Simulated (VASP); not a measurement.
# Si (I4/m) in VASP: single point with PBE

Aim: the single point of Si with PBE.

Everything below comes from runs of VASP 6.6.1. Logs are shortened: lines on timing, memory, paths and dates and some standing lists are left out, and cuts for length are marked.

### 1 The cell of the first run

Symmetry: I4/m, No. 87, tetragonal system. Conventional cell: a = 6.663 Å, b = 6.663 Å, c = 4.082 Å, α = 90.00°, β = 90.00°, γ = 90.00°. Within 3.1 Å of Si (site symmetry m) lie 4 Si at 2.34 to 2.53 Å.

### 2 Single point, PBE (strained and its atoms moved)

Input file INCAR:

```
SYSTEM = Si
ALGO = Normal
EDIFF = 1E-6
ENCUT = 520
GGA = PE
ISIF = 2
ISMEAR = 0
LASPH = .TRUE.
LCHARG = .FALSE.
LREAL = .FALSE.
LWAVE = .FALSE.
NBANDS = 16
NELM = 100
PREC = Accurate
SIGMA = 0.05
```

Input file KPOINTS:

```
k-points
0
G
  10 10 10
  0 0 0
```

Input file POSCAR:

```
Si
1.0
   -3.3313635808      3.3313635808      2.0411506461
    3.3313635808     -3.3313635808      2.0411506461
    3.3313635808      3.3313635808     -2.0411506461
Si
4
Direct
    0.1783379654      0.2013496824      0.3796876478
    0.8216620346      0.7986503176      0.6203123522
    0.2013496824      0.8216620346      0.0230117171
    0.7986503176      0.1783379654     -0.0230117171
```

Potentials or basis: VASP PAW PBE potentials, release 64 (Si).

The run is started by

```bash
$ cat potpaw_PBE.64/Si/POTCAR > POTCAR
$ mpirun -np 1 vasp_std > vasp.out
```

OUTCAR:

```text
SYSTEM = Si
   EDIFF = 1E-6
   ENCUT = 520
   GGA = PE
   ISIF = 2
   ISMEAR = 0
   LASPH = .TRUE.
   LREAL = .FALSE.
   NELM = 100
   PREC = Accurate

 ion  position               nearest neighbor table
   1  0.178  0.201  0.380-   2 2.34   2 2.34   3 2.53   4 2.53
   2  0.822  0.799  0.620-   1 2.34   1 2.34   4 2.53   3 2.53
   3  0.201  0.822  0.023-   4 2.34   4 2.34   1 2.53   2 2.53
   4  0.799  0.178  0.977-   3 2.34   3 2.34   2 2.53   1 2.53

  LATTYP: Found a body centered tetragonal cell.
 ALAT       =     6.6627271616
 C/A-ratio  =     0.6127072583

  Lattice vectors:

 A1 = (  -3.3313635808,   3.3313635808,   2.0411506461)
 A2 = (   3.3313635808,  -3.3313635808,   2.0411506461)
 A3 = (   3.3313635808,   3.3313635808,  -2.0411506461)

Analysis of symmetry for initial positions (statically):
=====================================================================
 Subroutine PRICEL returns:
 Original cell was already a primitive cell.

 Routine SETGRP: Setting up the symmetry group for a
 body centered tetragonal supercell.

 Subroutine GETGRP returns: Found  8 space group operations
 (whereof  8 operations were pure point group operations)
 out of a pool of 16 trial point group operations.

The static configuration has the point symmetry C_4h.

Analysis of symmetry for dynamics (positions and initial velocities):
=====================================================================
 Subroutine PRICEL returns:
 Original cell was already a primitive cell.

 Routine SETGRP: Setting up the symmetry group for a
 body centered tetragonal supercell.

 Subroutine GETGRP returns: Found  8 space group operations
 (whereof  8 operations were pure point group operations)
 out of a pool of 16 trial point group operations.

The dynamic configuration has the point symmetry C_4h.

 Subroutine INISYM returns: Found  8 space group operations
 (whereof  8 operations are pure point group operations),
 and found     1 'primitive' translations

----------------------------------------------------------------------------------------

                                     Primitive cell

  volume of cell :      90.6106

  direct lattice vectors                    reciprocal lattice vectors
    -3.331363581  3.331363581  2.041150646     0.000000000  0.150088691  0.244959872
     3.331363581 -3.331363581  2.041150646     0.150088691  0.000000000  0.244959872
     3.331363581  3.331363581 -2.041150646     0.150088691  0.150088691  0.000000000

  length of vectors
     5.134419400  5.134419400  5.134419400     0.287283752  0.287283752  0.212257463

  position of ions in fractional coordinates (direct lattice)
     0.178337965  0.201349682  0.379687648
     0.821662035  0.798650318  0.620312352
     0.201349682  0.821662035  0.023011717
     0.798650318  0.178337965  0.976988283

  ion indices of the primitive-cell ions
   primitive index   ion index
                 1           1
                 2           2
                 3           3
                 4           4

----------------------------------------------------------------------------------------

 KPOINTS: k-points

Automatic generation of k-mesh.
 Grid dimensions read from file:
 generate k-points for:   10   10   10

 Generating k-lattice:

  Cartesian coordinates                     Fractional coordinates (reciprocal lattice)
     0.000000000  0.015008869  0.024495987     0.100000000 -0.000000000  0.000000000
     0.015008869  0.000000000  0.024495987    -0.000000000  0.100000000  0.000000000
     0.015008869  0.015008869  0.000000000     0.000000000  0.000000000  0.100000000

  Length of vectors
     0.028728375  0.028728375  0.021225746

  Shift w.r.t. Gamma in fractional coordinates (k-lattice)
     0.000000000  0.000000000  0.000000000

 Subroutine IBZKPT returns following result:
 ===========================================

 Found    144 irreducible k-points:

 Following reciprocal coordinates:
            Coordinates               Weight
  0.000000  0.000000  0.000000      1.000000
  0.100000 -0.000000  0.000000      8.000000
  0.200000 -0.000000  0.000000      8.000000
  0.300000 -0.000000  0.000000      8.000000
  0.400000 -0.000000  0.000000      8.000000
  0.500000  0.000000  0.000000      4.000000
[... 16 lines left out ...]
  0.200000  0.200000  0.000000      8.000000
  0.300000  0.200000  0.000000      8.000000
 [... further k-points ...]
   k-points           NKPTS =    144   k-points in BZ     NKDIM =    144   number of bands    NBANDS=     16
   number of dos      NEDOS =    301   number of ions     NIONS =      4
   total plane-waves  NPLWV =  64000
   dimension x,y,z NGX =    40 NGY =   40 NGZ =   40
   dimension x,y,z NGXF=    80 NGYF=   80 NGZF=   80
   ions per type =               4
   NGX,Y,Z   is equivalent  to a cutoff of  12.95, 12.95, 12.95 a.u.
   NGXF,Y,Z  is equivalent  to a cutoff of  25.90, 25.90, 25.90 a.u.
 SYSTEM =  Si
   PREC   = accura    normal or accurate (medium, high low for compatibility)
   ISTART =      0    job   : 0-new  1-cont  2-samecut
   ICHARG =      2    charge: 1-file 2-atom 10-const
   ISPIN  =      1    spin polarized calculation?
   LNONCOLLINEAR =      F non collinear calculations
   LSORBIT =      F    spin-orbit coupling
   LASPH  =      T    aspherical Exc in radial PAW
   ENCUT  =  520.0 eV  38.22 Ry    6.18 a.u.   9.55  9.55  9.55*2*pi/ulx,y,z
   NELM   =    100;   NELMIN=  2; NELMDL= -5     # of ELM steps
   EDIFF  = 0.1E-05   stopping-criterion for ELM
   LREAL  =      F    real-space projection
[... 7 lines left out ...]
   TEBEG  =    0.0;   TEEND  =   0.0 temperature during run
   PSTRESS=    0.0 pullay stress
   NELECT =      16.0000    total number of electrons
   NUPDOWN=      -1.0000    fix difference up-down
   EMIN   =  10.00;   EMAX   =-10.00  energy-range for DOS
   EFERMI =   0.00;   METHOD = LEGACY
   ISMEAR =     0;   SIGMA  =   0.05  broadening in eV -4-tet -1-fermi 0-gaus
   EFERMI_NEDOS =   21; number of points for ismear=-14 and -15
   IALGO  =     38    algorithm
   IMIX   =      4    mixing-type and parameters
     AMIX     =   0.40;   BMIX     =  1.00
     AMIX_MAG =   1.60;   BMIX_MAG =  1.00
  volume/ion in A,a.u.               =      22.65       152.87
  Fermi-wavevector in a.u.,A,eV,Ry     =   0.918449  1.735617 11.477179  0.843549
  Thomas-Fermi vector in A             =   2.043532
   LORBIT       =      0    0 simple, 1 ext, 2 COOP (PROOUT), +10 PAW based schemes
   GGA     = PE    functional components
   LHFCALC =     F    Hartree Fock is set to
   AEXX    =    0.0000 exact exchange contribution
   IVDW    =     0    specifies the selected vdW correction
   LEPSILON=     F    determine dielectric tensor
   LRPA    =     F    only Hartree local field effects (RPA)
 non-spin polarized calculation
 Gauss-broadening in eV      SIGMA  =   0.05
  energy-cutoff  :      520.00
  volume of cell :       90.61
 maximum number of plane-waves:      2471
 NGX is ok and might be reduce to    40
   NGX = 19   NGY = 19   NGZ = 19

 number of electron      16.0000000 magnetization

 Free energy of the ion-electron system (eV)
  ---------------------------------------------------
  ext. energy  EPLUGINS =         0.00000000
  ---------------------------------------------------
  free energy    TOTEN  =       -20.74574854 eV

  energy without entropy =      -20.74492743  energy(sigma->0) =      -20.74533799

 E-fermi :   4.9999     XC(G=0):  -8.9078

 val. band max:        4.9431061624   @ k =  -0.4000   0.5000   0.3000
 cond. band min:       5.0044631306   @ k =   0.5000   0.4000  -0.3000
 fundamental gap:      0.0613569682
 Fermi energy:         4.9998672587

 k-point     1 :       0.0000    0.0000    0.0000
  band No.  band energies     occupation
      1      -6.6724      2.00000
      2      -2.9759      2.00000
      3      -0.1087      2.00000
      4      -0.1087      2.00000
      5       2.1995      2.00000
      6       2.6638      2.00000
[... 8 lines left out ...]
     15       9.5799      0.00000
     16      11.6202      0.00000

 k-point     2 :       0.1000   -0.0000    0.0000
  band No.  band energies     occupation
      1      -6.5682      2.00000
      2      -2.9817      2.00000
      3      -0.2786      2.00000
      4      -0.0430      2.00000
      5       2.1995      2.00000
      6       2.2194      2.00000
[... 8 lines left out ...]
     15       9.3920      0.00000
     16      12.0644      0.00000

 k-point     3 :       0.2000   -0.0000    0.0000
  band No.  band energies     occupation
      1      -6.2592      2.00000
      2      -2.9662      2.00000
      3      -0.8392      2.00000
      4      -0.1204      2.00000
      5       1.5164      2.00000
      6       1.9963      2.00000
[... 8 lines left out ...]
     15      10.0453      0.00000
     16      11.5291      0.00000

 k-point     4 :       0.3000   -0.0000    0.0000
  band No.  band energies     occupation
      1      -5.7603      2.00000
      2      -2.8745      2.00000
      3      -1.7613      2.00000
      4      -0.6346      2.00000
      5       1.1486      2.00000
      6       2.0837      2.00000
[... 8 lines left out ...]
     15      10.1341      0.00000
     16      11.2057      0.00000
[... 324 lines left out ...]
 k-point    22 :      -0.1000    0.1000    0.0000
  band No.  band energies     occupation
      1      -6.6182      2.00000
      2      -3.1525      2.00000
      3      -0.0878      2.00000
      4      -0.0647      2.00000
      5       2.4050      2.00000
      6       2.6271      2.00000
[... 8 lines left out ...]
     15       9.6927      0.00000
     16      11.8338      0.00000

 k-point    23 :       0.2000    0.2000    0.0000
  band No.  band energies     occupation
      1      -5.2989      2.00000
      2      -2.6482      2.00000
      3      -2.0883      2.00000
      4      -1.6603      2.00000
      5       1.2672      2.00000
      6       2.1792      2.00000
[... 8 lines left out ...]
     15      11.2256      0.00000
     16      11.7460      0.00000

 k-point    24 :       0.3000    0.2000    0.0000
  band No.  band energies     occupation
      1      -4.7020      2.00000
      2      -3.0911      2.00000
      3      -2.8467      2.00000
      4      -1.5088      2.00000
      5       1.0351      2.00000
      6       2.4814      2.00000
[... 8 lines left out ...]
     15      11.7885      0.00000
     16      12.7325      0.00000

 [... further k-points ...]

------------------------ aborting loop because EDIFF is reached ----------------------------------------

  FORCE on cell =-STRESS in cart. coord.  units (eV):
  Direction    XX          YY          ZZ          XY          YZ          ZX
  --------------------------------------------------------------------------------------
  -------------------------------------------------------------------------------------
  Total       -3.0243968     -3.0243968     -1.9103229      0.0000000      0.0000000     -0.0000000
  in kB      -53.4773936    -53.4773936    -33.7783355      0.0000000      0.0000000     -0.0000000
  external PRESSURE =     -46.9110409 kB  Pullay stress =       0.0000000 kB

 VOLUME and BASIS-vectors are now :
 -----------------------------------------------------------------------------
  energy-cutoff  :      520.00
  volume of cell :       90.61
      direct lattice vectors                 reciprocal lattice vectors
    -3.331363581  3.331363581  2.041150646     0.000000000  0.150088691  0.244959872
     3.331363581 -3.331363581  2.041150646     0.150088691  0.000000000  0.244959872
     3.331363581  3.331363581 -2.041150646     0.150088691  0.150088691  0.000000000

 POSITION                                       TOTAL-FORCE (eV/Angst)
 -----------------------------------------------------------------------------------
      1.34154      1.18822      0.00000        -1.461941     -0.962630      0.000000
      1.98983      2.14315      2.04115         1.461941      0.962630     -0.000000
      2.14315     -1.98983      2.04115         0.962630     -1.461941      0.000000
      1.18822      5.32119      0.00000        -0.962630      1.461941     -0.000000
 -----------------------------------------------------------------------------------
    total drift:                               -0.000000      0.000000      0.000000

  FREE ENERGIE OF THE ION-ELECTRON SYSTEM (eV)
  ---------------------------------------------------
  free  energy   TOTEN  =       -20.7457485402 eV

  energy  without entropy=      -20.7449274299  energy(sigma->0) =      -20.74533799
```

It took 3.2 min on 1 thread of Intel Xeon Platinum 8488C (Sapphire Rapids), shared host; peak memory 0.32 GiB.

Results:

| Item | Value |
| --- | --- |
| Free energy | -20.7457 eV |
| Pressure | -4.7 GPa |
| Largest force | 1.750 eV/Å |
| Band gap on the k mesh | zero (band 8 reaches 5.44 eV, above the bottom of band 9 at 4.91 eV) |

Forces on the atoms (eV/Å):
```
Si  -1.462 -0.963  0.000
Si   1.462  0.963  0.000
Si   0.963 -1.462  0.000
Si  -0.963  1.462  0.000
```

Stress tensor (GPa, compression positive):
```
-5.35  0.00  0.00
 0.00 -5.35  0.00
 0.00  0.00 -3.38
```

Caveat: the cell differs from its parent crystal (strained and its atoms moved); forces of over 1 eV/Å act on the atoms, so gaps and moduli don't describe the material at rest.
